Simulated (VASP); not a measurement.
Input of a VASP 6.6.1 run:

INCAR

```
  ALGO = Normal
  EDIFF = 1E-6
  ENCUT = 520
  GGA = PE
  ISIF = 2
  ISMEAR = 0
  ISPIN = 2
  LASPH = True
  LCHARG = False
  LMAXMIX = 4
  LORBIT = 11
  LREAL = Auto
  LWAVE = False
  MAGMOM = 4 0 0 0 0 0 0 0 0 0 0 0 0 0 0 0
  NBANDS = 54
  NELECT = 72.0
  NELM = 150
  PREC = Accurate
  SIGMA = 0.01
```

The input KPOINTS:

```
k-points
0
Gamma
  4 4 4
```

File POSCAR:

```
MnSi7C8
1.0
    0.0000000000      4.3797259407     -4.3797259407
    4.3797259407      4.3797259407      0.0000000000
    4.3797259407      0.0000000000     -4.3797259407
Mn Si C
1 7 8
Direct
    0.3750000000      0.3750000000      0.3750000000
    0.3705690970      0.8794309030      0.3705690970
    0.8794309030      0.3705690970      0.3705690970
    0.8794309030      0.8794309030      0.3705690970
    0.3705690970      0.3705690970      0.8794309030
    0.3705690970      0.8794309030      0.8794309030
    0.8794309030      0.3705690970      0.8794309030
    0.8750000000      0.8750000000      0.8750000000
    0.5014257711      0.5014257711     -0.0042773133
    0.5007333246     -0.0002444415     -0.0002444415
    0.9997555585      0.5007333246     -0.0002444415
    0.9997555585     -0.0002444415     -0.0002444415
    0.5014257711      0.5014257711      0.5014257711
    0.5014257711     -0.0042773133      0.5014257711
    0.9957226867      0.5014257711      0.5014257711
    0.9997555585     -0.0002444415      0.5007333246
```

Potentials or basis: VASP PAW PBE potentials, release 64 (Mn_pv, Si, C).

Launch:

```bash
$ cat potpaw_PBE.64/Mn_pv/POTCAR potpaw_PBE.64/Si/POTCAR potpaw_PBE.64/C/POTCAR > POTCAR
$ mpirun -np 1 vasp_std > vasp.out
```

**Question.** What does it give for the site moments?

**Answer.** Mn +2.00; Si +0.02, +0.00; C -0.04, +0.00 μB.

**Question.** What does it give for the largest force?

**Answer.** 0.010 eV/Å.

**Question.** Predict the net moment.

**Answer.** 2.00 μB per cell.

Forces in eV/Å, atoms in the order of the input:
```
Mn   0.000  0.000  0.000
Si   0.000  0.000 -0.009
Si   0.009  0.000  0.000
Si   0.000 -0.009  0.000
Si   0.000  0.009  0.000
Si  -0.009  0.000  0.000
Si   0.000  0.000  0.009
Si   0.000  0.000  0.000
C   -0.006  0.006  0.006
C    0.003 -0.003  0.003
C   -0.003 -0.003 -0.003
C    0.003  0.003 -0.003
C    0.006  0.006 -0.006
C   -0.006 -0.006 -0.006
C    0.006 -0.006  0.006
C   -0.003  0.003  0.003
```

Caveat: the cell carries a net charge on a neutralising background, which shifts energy and pressure.

The PBE single point behind this (16 atoms in its input) took 4.2 min of wall time on one MPI rank of Intel Xeon Platinum 8488C (Sapphire Rapids). The host was shared with other jobs.
